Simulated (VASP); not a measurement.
# ScPd (Pm-3m) in VASP: electric field gradients with PBEsol

Aim: the electric field gradients of ScPd with PBEsol.

Program: VASP 6.6.1. These are calculated values, not measurements. Logs are shortened: lines on timing, memory, paths and dates and some standing lists are left out, and cuts for length are marked.

## (1) Starting point

The structure is cubic, space group Pm-3m (No. 221). Conventional cell: a = 3.299 Å, b = 3.299 Å, c = 3.299 Å, α = 90.00°, β = 90.00°, γ = 90.00°. Around Sc (site symmetry m-3m) lie 8 Pd at 2.86 Å. Around Pd (site symmetry m-3m) lie 8 Sc at 2.86 Å.

The cell comes from a database or a generator and needn't be the stable form of this composition.

## (2) Electric field gradients, PBEsol, non-collinear spin, zero start, spin-orbit coupling

INCAR

```
PREC = Accurate
ENCUT = 520
EDIFF = 1E-8
ISMEAR = -1
SIGMA = 0.05
LREAL = F
LASPH = T
NELM = 150
ALGO = Normal
ISIF = 2
LWAVE = F
LCHARG = F
LNONCOLLINEAR = T
MAGMOM = 0 0 0 0 0 0
LORBIT = 11
LSORBIT = T
GGA_COMPAT = F
LORBMOM = T
LMAXMIX = 4
GGA = PS
LEFG = T
NBANDS = 33
```

KPOINTS

```
regular mesh
0
Gamma
  11 11 11
```

POSCAR

```
ScPd
1.0
    3.2994663000      0.0000000000      0.0000000000
    0.0000000000      3.2994663000      0.0000000000
    0.0000000000      0.0000000000      3.2994663000
Sc Pd
1 1
Direct
    0.5000000000      0.5000000000      0.5000000000
    0.0000000000      0.0000000000      0.0000000000
```

Potentials or basis: VASP PAW PBE potentials, release 64 (Sc_sv, Pd).

Command:

```
> cat potpaw_PBE.64/Sc_sv/POTCAR potpaw_PBE.64/Pd/POTCAR > POTCAR
> mpirun -np 1 vasp_ncl > vasp.out
```

OUTCAR:

```text
PREC = Accurate
   ENCUT = 520
   EDIFF = 1E-8
   ISMEAR = -1
   LREAL = F
   LASPH = T
   NELM = 150
   ISIF = 2
   LNONCOLLINEAR = T
   LORBIT = 11
   LSORBIT = T
   GGA = PS

 ion  position               nearest neighbor table
   1  0.500  0.500  0.500-   2 2.86   2 2.86   2 2.86   2 2.86   2 2.86   2 2.86   2 2.86   2 2.86

   2  0.000  0.000  0.000-   1 2.86   1 2.86   1 2.86   1 2.86   1 2.86   1 2.86   1 2.86   1 2.86

  LATTYP: Found a simple cubic cell.
 ALAT       =     3.2994663000

  Lattice vectors:

 A1 = (   3.2994663000,   0.0000000000,   0.0000000000)
 A2 = (   0.0000000000,   3.2994663000,   0.0000000000)
 A3 = (   0.0000000000,   0.0000000000,   3.2994663000)

Analysis of symmetry for initial positions (statically):
=====================================================================
 Subroutine PRICEL returns:
 Original cell was already a primitive cell.

 Routine SETGRP: Setting up the symmetry group for a
 simple cubic supercell.

 Subroutine GETGRP returns: Found 48 space group operations
 (whereof 48 operations were pure point group operations)
 out of a pool of 48 trial point group operations.

The static configuration has the point symmetry O_h .

Analysis of symmetry for dynamics (positions and initial velocities):
=====================================================================
 Subroutine PRICEL returns:
 Original cell was already a primitive cell.

 Routine SETGRP: Setting up the symmetry group for a
 simple cubic supercell.

 Subroutine GETGRP returns: Found 48 space group operations
 (whereof 48 operations were pure point group operations)
 out of a pool of 48 trial point group operations.

The dynamic configuration has the point symmetry O_h .

Analysis of structural, dynamic, and magnetic symmetry:
=====================================================================
 Subroutine PRICEL returns:
 Original cell was already a primitive cell.

 Routine SETGRP: Setting up the symmetry group for a
 simple cubic supercell.

 Subroutine GETGRP returns: Found 48 space group operations
 (whereof 48 operations were pure point group operations)
 out of a pool of 48 trial point group operations.

The overall configuration has the point symmetry O_h .

 Subroutine INISYM returns: Found 48 space group operations
 (whereof 48 operations are pure point group operations),
 and found     1 'primitive' translations

----------------------------------------------------------------------------------------

                                     Primitive cell

  volume of cell :      35.9196

  direct lattice vectors                    reciprocal lattice vectors
     3.299466300  0.000000000  0.000000000     0.303079319  0.000000000  0.000000000
     0.000000000  3.299466300  0.000000000     0.000000000  0.303079319  0.000000000
     0.000000000  0.000000000  3.299466300     0.000000000  0.000000000  0.303079319

  length of vectors
     3.299466300  3.299466300  3.299466300     0.303079319  0.303079319  0.303079319

  position of ions in fractional coordinates (direct lattice)
     0.500000000  0.500000000  0.500000000
     0.000000000  0.000000000  0.000000000

  ion indices of the primitive-cell ions
   primitive index   ion index
                 1           1
                 2           2

[... 1000 lines left out ...]
  --------------------------------------------------------------------------------------
  -------------------------------------------------------------------------------------
  Total       -0.7920689     -0.7920689     -0.7920689     -0.0000000     -0.0000000      0.0000000
  in kB      -35.3299032    -35.3299032    -35.3299032     -0.0000000     -0.0000000      0.0000000
  external PRESSURE =     -35.3299032 kB  Pullay stress =       0.0000000 kB

 VOLUME and BASIS-vectors are now :
 -----------------------------------------------------------------------------
  energy-cutoff  :      520.00
  volume of cell :       35.92
      direct lattice vectors                 reciprocal lattice vectors
     3.299466300  0.000000000  0.000000000     0.303079319  0.000000000  0.000000000
     0.000000000  3.299466300  0.000000000     0.000000000  0.303079319  0.000000000
     0.000000000  0.000000000  3.299466300     0.000000000  0.000000000  0.303079319

 POSITION                                       TOTAL-FORCE (eV/Angst)
 -----------------------------------------------------------------------------------
      1.64973      1.64973      1.64973         0.000000      0.000000      0.000000
      0.00000      0.00000      0.00000         0.000000      0.000000      0.000000
 -----------------------------------------------------------------------------------
    total drift:                                0.000000      0.000000      0.000000

  FREE ENERGIE OF THE ION-ELECTRON SYSTEM (eV)
  ---------------------------------------------------
  free  energy   TOTEN  =       -14.3878632440 eV

  energy  without entropy=      -14.3792742533  energy(sigma->0) =      -14.38356875

 Electric field gradients (V/A^2)
---------------------------------------------------------------------
 ion       V_xx      V_yy      V_zz      V_xy      V_xz      V_yz
---------------------------------------------------------------------
   1       0.000     0.000    -0.000    -0.000     0.000    -0.000
   2       0.000     0.000    -0.000    -0.000    -0.000     0.000
---------------------------------------------------------------------

 Electric field gradients after diagonalization (V/A^2)
 (convention: |V_zz| > |V_xx| > |V_yy|)
----------------------------------------------------------------------
 ion       V_xx      V_yy      V_zz     asymmetry (V_yy - V_xx)/ V_zz
----------------------------------------------------------------------
   1       0.000     0.000    -0.000       0.012
   2       0.000     0.000    -0.000       0.036
----------------------------------------------------------------------

           NMR quadrupolar parameters

 Cq : quadrupolar parameter    Cq=e*Q*V_zz/h
 eta: asymmetry parameters     (V_yy - V_xx)/ V_zz
 Q  : nuclear electric quadrupole moment in mb (millibarn)
----------------------------------------------------------------------
 ion       Cq(MHz)       eta       Q (mb)
----------------------------------------------------------------------
   1      -0.000       0.012       1.000
   2      -0.000       0.036       1.000
----------------------------------------------------------------------

 orbital moment (x)

 # of ion     p       d       tot
 ----------------------------------------
  1         0.000   0.000   0.000
  2         0.000   0.000   0.000
 ----------------------------------------
            0.000   0.000   0.000

 orbital moment (y)

 # of ion     p       d       tot
 ----------------------------------------
  1         0.000  -0.000  -0.000
  2         0.000   0.000   0.000
 ----------------------------------------
            0.000  -0.000  -0.000

 orbital moment (z)

 # of ion     p       d       tot
 ----------------------------------------
  1         0.000   0.000   0.000
  2         0.000   0.000   0.000
 ----------------------------------------
            0.000   0.000   0.000

 Spin-Orbit-Coupling matrix elements

 Ion:    1  E_soc:     -0.0073010
 l=   1
     0.0000000    -0.0011853    -0.0011853
    -0.0011853     0.0000000    -0.0011853
    -0.0011853    -0.0011853     0.0000000
 l=   2
     0.0000000    -0.0000019     0.0000000    -0.0000019    -0.0000296
    -0.0000019     0.0000000    -0.0000222    -0.0000019    -0.0000074
     0.0000000    -0.0000222     0.0000000    -0.0000222     0.0000000
    -0.0000019    -0.0000019    -0.0000222     0.0000000    -0.0000074
    -0.0000296    -0.0000074     0.0000000    -0.0000074     0.0000000
 l=   3
     0.0000000     0.0000000     0.0000000     0.0000000     0.0000000     0.0000000     0.0000000
     0.0000000     0.0000000     0.0000000     0.0000000     0.0000000     0.0000000     0.0000000
     0.0000000     0.0000000     0.0000000     0.0000000     0.0000000     0.0000000     0.0000000
     0.0000000     0.0000000     0.0000000     0.0000000     0.0000000     0.0000000     0.0000000
     0.0000000     0.0000000     0.0000000     0.0000000     0.0000000     0.0000000     0.0000000
     0.0000000     0.0000000     0.0000000     0.0000000     0.0000000     0.0000000     0.0000000
     0.0000000     0.0000000     0.0000000     0.0000000     0.0000000     0.0000000     0.0000000

 Ion:    2  E_soc:     -0.0686398
 l=   1
     0.0000000    -0.0025608    -0.0025608
    -0.0025608     0.0000000    -0.0025608
    -0.0025608    -0.0025608     0.0000000
 l=   2
     0.0000000    -0.0015107     0.0000000    -0.0015107    -0.0073684
    -0.0015107     0.0000000    -0.0055263    -0.0015107    -0.0018421
     0.0000000    -0.0055263     0.0000000    -0.0055263     0.0000000
    -0.0015107    -0.0015107    -0.0055263     0.0000000    -0.0018421
    -0.0073684    -0.0018421     0.0000000    -0.0018421     0.0000000
 l=   3
     0.0000000     0.0000000     0.0000000     0.0000000     0.0000000     0.0000000     0.0000000
     0.0000000     0.0000000     0.0000000     0.0000000     0.0000000     0.0000000     0.0000000
     0.0000000     0.0000000     0.0000000     0.0000000     0.0000000     0.0000000     0.0000000
     0.0000000     0.0000000     0.0000000     0.0000000     0.0000000     0.0000000     0.0000000
     0.0000000     0.0000000     0.0000000     0.0000000     0.0000000     0.0000000     0.0000000
     0.0000000     0.0000000     0.0000000     0.0000000     0.0000000     0.0000000     0.0000000
     0.0000000     0.0000000     0.0000000     0.0000000     0.0000000     0.0000000     0.0000000

 total charge

# of ion       s       p       d       tot
------------------------------------------
    1        2.258   6.166   0.971   9.396
    2        0.595   0.422   8.471   9.487
--------------------------------------------------
tot          2.853   6.588   9.442  18.883

 magnetization (x)

# of ion       s       p       d       tot
------------------------------------------
    1       -0.000  -0.000   0.000   0.000
    2        0.000  -0.000  -0.000  -0.000
--------------------------------------------------
tot          0.000  -0.000   0.000   0.000

 magnetization (y)

# of ion       s       p       d       tot
------------------------------------------
    1        0.000  -0.000  -0.000  -0.000
    2       -0.000  -0.000   0.000  -0.000
--------------------------------------------------
tot         -0.000  -0.000  -0.000  -0.000

 magnetization (z)

# of ion       s       p       d       tot
------------------------------------------
    1       -0.000  -0.000   0.000   0.000
    2        0.000  -0.000   0.000   0.000
--------------------------------------------------
tot          0.000  -0.000   0.000   0.000
```

It took 2.6 min on 1 thread of Intel Xeon Platinum 8488C (Sapphire Rapids), shared host; peak memory 0.31 GiB.

Results:

* Free energy: -14.3879 eV
* Pressure: -3.5 GPa
* Net moment: 0.00 μB per cell
* Valence electrons inside the program's atomic spheres: Sc 9.40; Pd 9.49

Moments on the atoms (μB; x, y, z):
```
Sc  0.00 0.00 0.00
Pd  0.00 0.00 0.00
```

Electric field gradients, principal values (V/Å²):
| atom | Vxx | Vyy | Vzz |
| --- | --- | --- | --- |
| 1 Sc | 0.000 | 0.000 | 0.000 |
| 2 Pd | 0.000 | 0.000 | 0.000 |

Caveat: the PAW data sets were made with another functional, which shifts forces and pressure a little.
